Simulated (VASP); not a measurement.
# TiCd (P4/nmm) in VASP: further runs

TiCd is run at these levels: r2SCAN; tasks: single point.

Program: VASP 6.6.1. These are calculated values, not measurements. Logs are shortened: lines on timing, memory, paths and dates and some standing lists are left out, and cuts for length are marked.

### Step 1. The cell of the first run

It takes space group P4/nmm (No. 129, tetragonal). The conventional cell has a = 2.870 Å, b = 2.870 Å, c = 8.926 Å, α = 90.00°, β = 90.00°, γ = 90.00°. Ti (site symmetry 4mm) has 8 Ti at 2.82 to 2.87 Å and 4 Cd at 3.06 Å within 3.7 Å. Cd (site symmetry 4mm) has 8 Cd at 2.87 to 3.12 Å and 4 Ti at 3.06 Å within 3.8 Å.

### Step 2. Single point, r2SCAN

The input, POSCAR:

```
TiCd
1.0
    2.8702393000      0.0000000000      0.0000000000
    0.0000000000      2.8702393000      0.0000000000
    0.0000000000      0.0000000000      8.9260470400
Ti Cd
2 2
Direct
    0.0000000000      0.5000000000      0.6100509457
    0.5000000000      0.0000000000      0.3899490543
    0.0000000000      0.5000000000      0.1327646286
    0.5000000000      0.0000000000      0.8672353714
```

The input, INCAR.step1:

```
ALGO = Normal
EDIFF = 1E-4
ENCUT = 520
GGA = PE
ISMEAR = -1
LASPH = True
LCHARG = False
LREAL = False
LWAVE = True
NBANDS = 32
NELM = 80
PREC = Accurate
SIGMA = 0.1
```

The input, INCAR.step2:

```
ALGO = Normal
EDIFF = 1E-6
ENCUT = 520
ISIF = 2
ISMEAR = -1
ISTART = 1
LASPH = True
LCHARG = False
LMIXTAU = True
LREAL = False
LWAVE = False
METAGGA = R2SCAN
NBANDS = 32
NELM = 80
PREC = Accurate
SIGMA = 0.1
```

The input, KPOINTS:

```
k-points
0
Gamma
  12 12 4
```

Potentials or basis: VASP PAW PBE potentials, release 64 (Ti_sv, Cd).

Run with:

```console
$ cat potpaw_PBE.64/Ti_sv/POTCAR potpaw_PBE.64/Cd/POTCAR > POTCAR
$ cp INCAR.step1 INCAR
$ mpirun -np 1 vasp_std > vasp.out
$ cp INCAR.step2 INCAR
$ mpirun -np 1 vasp_std > vasp.out
```

OUTCAR:

```text
EDIFF = 1E-6
   ENCUT = 520
   ISIF = 2
   ISMEAR = -1
   ISTART = 1
   LASPH = True
   LREAL = False
   METAGGA = R2SCAN
   NELM = 80
   PREC = Accurate

 ion  position               nearest neighbor table
   1  0.000  0.500  0.610-   2 2.82   2 2.82   2 2.82   2 2.82   4 3.06   4 3.06   4 3.06   4 3.06

   2  0.500  0.000  0.390-   1 2.82   1 2.82   1 2.82   1 2.82   3 3.06   3 3.06   3 3.06   3 3.06

   3  0.000  0.500  0.133-   2 3.06   2 3.06   2 3.06   2 3.06   4 3.12   4 3.12   4 3.12   4 3.12

   4  0.500  0.000  0.867-   1 3.06   1 3.06   1 3.06   1 3.06   3 3.12   3 3.12   3 3.12   3 3.12

  LATTYP: Found a simple tetragonal cell.
 ALAT       =     2.8702393000
 C/A-ratio  =     3.1098616202

  Lattice vectors:

 A1 = (   2.8702393000,   0.0000000000,   0.0000000000)
 A2 = (   0.0000000000,   2.8702393000,   0.0000000000)
 A3 = (   0.0000000000,   0.0000000000,   8.9260470400)

Analysis of symmetry for initial positions (statically):
=====================================================================
 Subroutine PRICEL returns:
 Original cell was already a primitive cell.

 Routine SETGRP: Setting up the symmetry group for a
 simple tetragonal supercell.

 Subroutine GETGRP returns: Found 16 space group operations
 (whereof  8 operations were pure point group operations)
 out of a pool of 16 trial point group operations.

The static configuration has the point symmetry D_2d.
 The point group associated with its full space group is D_4h.

Analysis of symmetry for dynamics (positions and initial velocities):
=====================================================================
 Subroutine PRICEL returns:
 Original cell was already a primitive cell.

 Routine SETGRP: Setting up the symmetry group for a
 simple tetragonal supercell.

 Subroutine GETGRP returns: Found 16 space group operations
 (whereof  8 operations were pure point group operations)
 out of a pool of 16 trial point group operations.

The dynamic configuration has the point symmetry D_2d.
 The point group associated with its full space group is D_4h.

 Subroutine INISYM returns: Found 16 space group operations
 (whereof  8 operations are pure point group operations),
 and found     1 'primitive' translations

----------------------------------------------------------------------------------------

                                     Primitive cell

  volume of cell :      73.5352

  direct lattice vectors                    reciprocal lattice vectors
     2.870239300  0.000000000  0.000000000     0.348403006  0.000000000  0.000000000
     0.000000000  2.870239300  0.000000000     0.000000000  0.348403006  0.000000000
     0.000000000  0.000000000  8.926047040     0.000000000  0.000000000  0.112031675

  length of vectors
     2.870239300  2.870239300  8.926047040     0.348403006  0.348403006  0.112031675

  position of ions in fractional coordinates (direct lattice)
     0.000000000  0.500000000  0.610050946
     0.500000000  0.000000000  0.389949054
     0.000000000  0.500000000  0.132764629
     0.500000000  0.000000000  0.867235371

  ion indices of the primitive-cell ions
   primitive index   ion index
                 1           1
                 2           2
                 3           3
                 4           4

----------------------------------------------------------------------------------------

 KPOINTS: k-points

Automatic generation of k-mesh.
 Grid dimensions read from file:
 generate k-points for:   12   12    4

 Generating k-lattice:

  Cartesian coordinates                     Fractional coordinates (reciprocal lattice)
     0.029033584  0.000000000  0.000000000     0.083333333  0.000000000  0.000000000
     0.000000000  0.029033584  0.000000000     0.000000000  0.083333333  0.000000000
     0.000000000  0.000000000  0.028007919     0.000000000  0.000000000  0.250000000

  Length of vectors
     0.029033584  0.029033584  0.028007919

  Shift w.r.t. Gamma in fractional coordinates (k-lattice)
     0.000000000  0.000000000  0.000000000

 Subroutine IBZKPT returns following result:
 ===========================================

 Found     84 irreducible k-points:

 Following reciprocal coordinates:
            Coordinates               Weight
  0.000000  0.000000  0.000000      1.000000
  0.083333  0.000000  0.000000      4.000000
  0.166667  0.000000  0.000000      4.000000
  0.250000  0.000000  0.000000      4.000000
  0.333333  0.000000  0.000000      4.000000
  0.416667  0.000000  0.000000      4.000000
[... 16 lines left out ...]
  0.333333  0.333333  0.000000      4.000000
  0.416667  0.333333  0.000000      8.000000
 [... further k-points ...]
   k-points           NKPTS =     84   k-points in BZ     NKDIM =     84   number of bands    NBANDS=     32
   number of dos      NEDOS =    301   number of ions     NIONS =      4
   total plane-waves  NPLWV =  40320
   dimension x,y,z NGX =    24 NGY =   24 NGZ =   70
   dimension x,y,z NGXF=    48 NGYF=   48 NGZF=  140
   ions per type =               2   2
   NGX,Y,Z   is equivalent  to a cutoff of  13.90, 13.90, 13.04 a.u.
   NGXF,Y,Z  is equivalent  to a cutoff of  27.80, 27.80, 26.07 a.u.
 SYSTEM =  unknown system
   PREC   = accura    normal or accurate (medium, high low for compatibility)
   ISTART =      1    job   : 0-new  1-cont  2-samecut
   ICHARG =      0    charge: 1-file 2-atom 10-const
   ISPIN  =      1    spin polarized calculation?
   LNONCOLLINEAR =      F non collinear calculations
   LSORBIT =      F    spin-orbit coupling
   LASPH  =      T    aspherical Exc in radial PAW
   ENCUT  =  520.0 eV  38.22 Ry    6.18 a.u.   5.34  5.34 16.60*2*pi/ulx,y,z
   NELM   =     80;   NELMIN=  2; NELMDL=  0     # of ELM steps
   EDIFF  = 0.1E-05   stopping-criterion for ELM
   LREAL  =      F    real-space projection
   EDIFFG = 0.1E-04   stopping-criterion for IOM
   NSW    =      0    number of steps for IOM
   IBRION =     -1    ionic relax: 0-MD 1-quasi-New 2-CG
   NFREE  =      0    steps in history (QN), initial steepest desc. (CG)
   ISIF   =      2    stress and relaxation
   ISYM   =      2    0-nonsym 1-usesym 2-fastsym
   POTIM  = 0.5000    time-step for ionic-motion
   TEBEG  =    0.0;   TEEND  =   0.0 temperature during run
   PSTRESS=    0.0 pullay stress
   NELECT =      48.0000    total number of electrons
   NUPDOWN=      -1.0000    fix difference up-down
   EMIN   =  10.00;   EMAX   =-10.00  energy-range for DOS
   EFERMI =   0.00;   METHOD = LEGACY
   ISMEAR =    -1;   SIGMA  =   0.10  broadening in eV -4-tet -1-fermi 0-gaus
   EFERMI_NEDOS =   21; number of points for ismear=-14 and -15
   IALGO  =     38    algorithm
   IMIX   =      4    mixing-type and parameters
     AMIX     =   0.40;   BMIX     =  1.00
     AMIX_MAG =   1.60;   BMIX_MAG =  1.00
  volume/ion in A,a.u.               =      18.38       124.06
  Fermi-wavevector in a.u.,A,eV,Ry     =   1.420115  2.683628 27.439223  2.016726
  Thomas-Fermi vector in A             =   2.541064
   LORBIT       =      0    0 simple, 1 ext, 2 COOP (PROOUT), +10 PAW based schemes
   METAGGA = R2SCAN    functional components
   LHFCALC =     F    Hartree Fock is set to
   AEXX    =    0.0000 exact exchange contribution
   IVDW    =     0    specifies the selected vdW correction
   LEPSILON=     F    determine dielectric tensor
   LRPA    =     F    only Hartree local field effects (RPA)
 non-spin polarized calculation
  energy-cutoff  :      520.00
  volume of cell :       73.54
 maximum number of plane-waves:      2015
 NGX is ok and might be reduce to    24
   NGX = 11   NGY = 11   NGZ = 33

 number of electron      48.0000003 magnetization

 Free energy of the ion-electron system (eV)
  ---------------------------------------------------
  ext. energy  EPLUGINS =         0.00000000
  ---------------------------------------------------
  free energy    TOTEN  =       -66.44084421 eV

  energy without entropy =      -66.36897791  energy(sigma->0) =      -66.40491106

 E-fermi :   5.8186     XC(G=0): -12.4699

 val. band max:        5.8055000569   @ k =   0.4167   0.0833   0.5000
 cond. band min:       5.8302481718   @ k =   0.0000   0.0000   0.5000
 fundamental gap:      0.0247481149
 Fermi energy:         5.8185694487

 k-point     1 :       0.0000    0.0000    0.0000
  band No.  band energies     occupation
      1     -53.4848      2.00000
      2     -53.3685      2.00000
      3     -28.8256      2.00000
      4     -28.5060      2.00000
      5     -28.5060      2.00000
      6     -28.4277      2.00000
[... 24 lines left out ...]
     31       8.8233      0.00000
     32       9.2849      0.00000

 k-point     2 :       0.0833    0.0000    0.0000
  band No.  band energies     occupation
      1     -53.4796      2.00000
      2     -53.3672      2.00000
      3     -28.8210      2.00000
      4     -28.5504      2.00000
      5     -28.5008      2.00000
      6     -28.4123      2.00000
[... 24 lines left out ...]
     31       9.1177      0.00000
     32       9.1823      0.00000

 k-point     3 :       0.1667    0.0000    0.0000
  band No.  band energies     occupation
      1     -53.4648      2.00000
      2     -53.3639      2.00000
      3     -28.8123      2.00000
      4     -28.6422      2.00000
      5     -28.4862      2.00000
      6     -28.4373      2.00000
[... 24 lines left out ...]
     31       9.0767      0.00000
     32       9.6684      0.00000

 k-point     4 :       0.2500    0.0000    0.0000
  band No.  band energies     occupation
      1     -53.4433      2.00000
      2     -53.3607      2.00000
      3     -28.8170      2.00000
      4     -28.7497      2.00000
      5     -28.5063      2.00000
      6     -28.4644      2.00000
[... 654 lines left out ...]
     31       9.7003      0.00000
     32       9.7003      0.00000

 k-point    23 :       0.3333    0.3333    0.0000
  band No.  band energies     occupation
      1     -53.3680      2.00000
      2     -53.3386      2.00000
      3     -28.8422      2.00000
      4     -28.8173      2.00000
      5     -28.6897      2.00000
      6     -28.5756      2.00000
[... 24 lines left out ...]
     31       9.1146      0.00000
     32       9.3551      0.00000

 k-point    24 :       0.4167    0.3333    0.0000
  band No.  band energies     occupation
      1     -53.3521      2.00000
      2     -53.3368      2.00000
      3     -28.8756      2.00000
      4     -28.8672      2.00000
      5     -28.6676      2.00000
      6     -28.6036      2.00000
[... 24 lines left out ...]
     31       9.5249      0.00000
     32       9.5839      0.00000

 [... further k-points ...]

------------------------ aborting loop because EDIFF is reached ----------------------------------------

  FORCE on cell =-STRESS in cart. coord.  units (eV):
  Direction    XX          YY          ZZ          XY          YZ          ZX
  --------------------------------------------------------------------------------------
  -------------------------------------------------------------------------------------
  Total        1.0729908      1.0729908      1.1634438      0.0000000      0.0000000      0.0000000
  in kB       23.3782066     23.3782066     25.3489862      0.0000000      0.0000000      0.0000000
  external PRESSURE =      24.0351331 kB  Pullay stress =       0.0000000 kB

 VOLUME and BASIS-vectors are now :
 -----------------------------------------------------------------------------
  energy-cutoff  :      520.00
  volume of cell :       73.54
      direct lattice vectors                 reciprocal lattice vectors
     2.870239300  0.000000000  0.000000000     0.348403006  0.000000000  0.000000000
     0.000000000  2.870239300  0.000000000     0.000000000  0.348403006  0.000000000
     0.000000000  0.000000000  8.926047040     0.000000000  0.000000000  0.112031675

 POSITION                                       TOTAL-FORCE (eV/Angst)
 -----------------------------------------------------------------------------------
      0.00000      1.43512      5.44534         0.000000      0.000000      0.001335
      1.43512      0.00000      3.48070        -0.000000      0.000000     -0.001335
      0.00000      1.43512      1.18506        -0.000000      0.000000      0.001576
      1.43512      0.00000      7.74098         0.000000      0.000000     -0.001576
 -----------------------------------------------------------------------------------
    total drift:                                0.000000      0.000000      0.000000

  FREE ENERGIE OF THE ION-ELECTRON SYSTEM (eV)
  ---------------------------------------------------
  free  energy   TOTEN  =       -66.4408442079 eV

  energy  without entropy=      -66.3689779103  energy(sigma->0) =      -66.40491106
```

Wall time 19 min (1 thread of Oxide Virtual Turin-like, shared host); peak memory 0.29 GiB.

What came out:

* Free energy: -66.4408 eV
* Pressure: 2.4 GPa
* Band gap on the k mesh: zero (band 24 reaches 6.61 eV, above the bottom of band 25 at 5.68 eV)

Stress tensor (GPa, compression positive):
```
2.34 0.00 0.00
0.00 2.34 0.00
0.00 0.00 2.53
```

Levels at points of the mesh, in eV from the Fermi level:
| k point | band 21 | band 22 | band 23 | band 24 | band 25 | band 26 | band 27 | band 28 |
| --- | --- | --- | --- | --- | --- | --- | --- | --- |
| (0.00, 0.00, 0.00) | -5.28 | -2.05 | -1.56 | -0.50 | 0.01 | 1.37 | 1.37 | 2.10 |
| (0.50, 0.00, 0.00) | -2.52 | -2.52 | -1.19 | -1.19 | 0.27 | 0.27 | 1.25 | 1.25 |
| (0.50, 0.50, 0.00) | -1.48 | -1.48 | 0.80 | 0.80 | 0.91 | 0.91 | 2.29 | 2.29 |
| (0.00, 0.00, 0.50) | -3.65 | -3.02 | -1.56 | -0.94 | 0.01 | 1.38 | 1.38 | 2.05 |
| (0.50, 0.00, 0.50) | -2.19 | -2.19 | -1.64 | -1.64 | 0.30 | 0.30 | 1.25 | 1.25 |
| (0.50, 0.50, 0.50) | -1.28 | -1.28 | -0.27 | -0.27 | 2.26 | 2.26 | 2.77 | 2.77 |

Caveat: the PAW data sets were made with another functional, which shifts forces and pressure a little.

### Step 3. Single point, r2SCAN

This run uses another cell than the first one, of 18.76 Å³/atom, 1.020 times its volume.

The input, POSCAR:

```
TiCd
1.0
    2.8896333900      0.0000000000      0.0000000000
    0.0000000000      2.8896333900      0.0000000000
    0.0000000000      0.0000000000      8.9863599900
Ti Cd
2 2
Direct
    0.0000000000      0.5000000000      0.6093631400
    0.5000000000      0.0000000000      0.3906368600
    0.0000000000      0.5000000000      0.1334779000
    0.5000000000      0.0000000000      0.8665221000
```

The input, INCAR.step1:

```
  PREC = Accurate
  ENCUT = 520
  ISMEAR = -1
  SIGMA = 0.1
  LREAL = F
  LASPH = T
  NELM = 60
  NBANDS = 32
  GGA = PE
  ALGO = Normal
  EDIFF = 1E-4
  LWAVE = T
  LCHARG = F
```

The input, INCAR.step2:

```
  PREC = Accurate
  ENCUT = 520
  EDIFF = 1E-7
  ISMEAR = -1
  SIGMA = 0.1
  LREAL = F
  LASPH = T
  NELM = 60
  ALGO = Normal
  ISIF = 2
  LWAVE = F
  LCHARG = F
  METAGGA = R2SCAN
  LMIXTAU = T
  NBANDS = 32
  ISTART = 1
```

The input, KPOINTS:

```
Automatic mesh
0
Gamma
  12 12 4
```

Potentials or basis: VASP PAW PBE potentials, release 64 (Ti_sv, Cd).

Run with:

```console
$ cat potpaw_PBE.64/Ti_sv/POTCAR potpaw_PBE.64/Cd/POTCAR > POTCAR
$ cp INCAR.step1 INCAR
$ mpirun -np 1 vasp_std > vasp.out
$ cp INCAR.step2 INCAR
$ mpirun -np 1 vasp_std > vasp.out
```

Run time: 19 min. Hardware: 1 thread of Oxide Virtual Turin-like, shared host; peak memory 0.29 GiB.

It converged, with:

| Quantity | Value |
| --- | --- |
| Free energy | -66.4542 eV |
| Pressure | 0.4 GPa |
| Largest force | 0.009 eV/Å |
| Band gap on the k mesh | zero (band 24 reaches 6.41 eV, above the bottom of band 25 at 5.51 eV) |

Forces on the atoms (eV/Å):
```
Ti   0.000  0.000  0.003
Ti   0.000  0.000 -0.003
Cd   0.000  0.000 -0.009
Cd   0.000  0.000  0.009
```

Stress tensor (GPa, compression positive):
```
0.31 0.00 0.00
0.00 0.31 0.00
0.00 0.00 0.64
```

Levels at points of the mesh, in eV from the Fermi level:
```tsv
k point	band 20	band 21	band 22	band 23	band 24	band 25	band 26	band 27	band 28	band 29
(0.00, 0.00, 0.00)	-6.30	-5.24	-2.03	-1.54	-0.50	0.03	1.33	1.33	2.09	2.73
(0.50, 0.00, 0.00)	-3.37	-2.50	-2.50	-1.20	-1.20	0.27	0.27	1.20	1.20	1.81
(0.50, 0.50, 0.00)	-2.28	-1.45	-1.45	0.77	0.77	0.90	0.90	2.24	2.24	3.77
(0.00, 0.00, 0.50)	-7.05	-3.60	-3.04	-1.54	-0.92	0.02	1.34	1.34	2.04	2.73
(0.50, 0.00, 0.50)	-3.43	-2.19	-2.19	-1.63	-1.63	0.30	0.30	1.20	1.20	2.57
(0.50, 0.50, 0.50)	-2.28	-1.27	-1.27	-0.24	-0.24	2.21	2.21	2.68	2.68	3.19
```

Caveat: the PAW data sets were made with another functional, which shifts forces and pressure a little.

(Continued in part 2 of 2.)
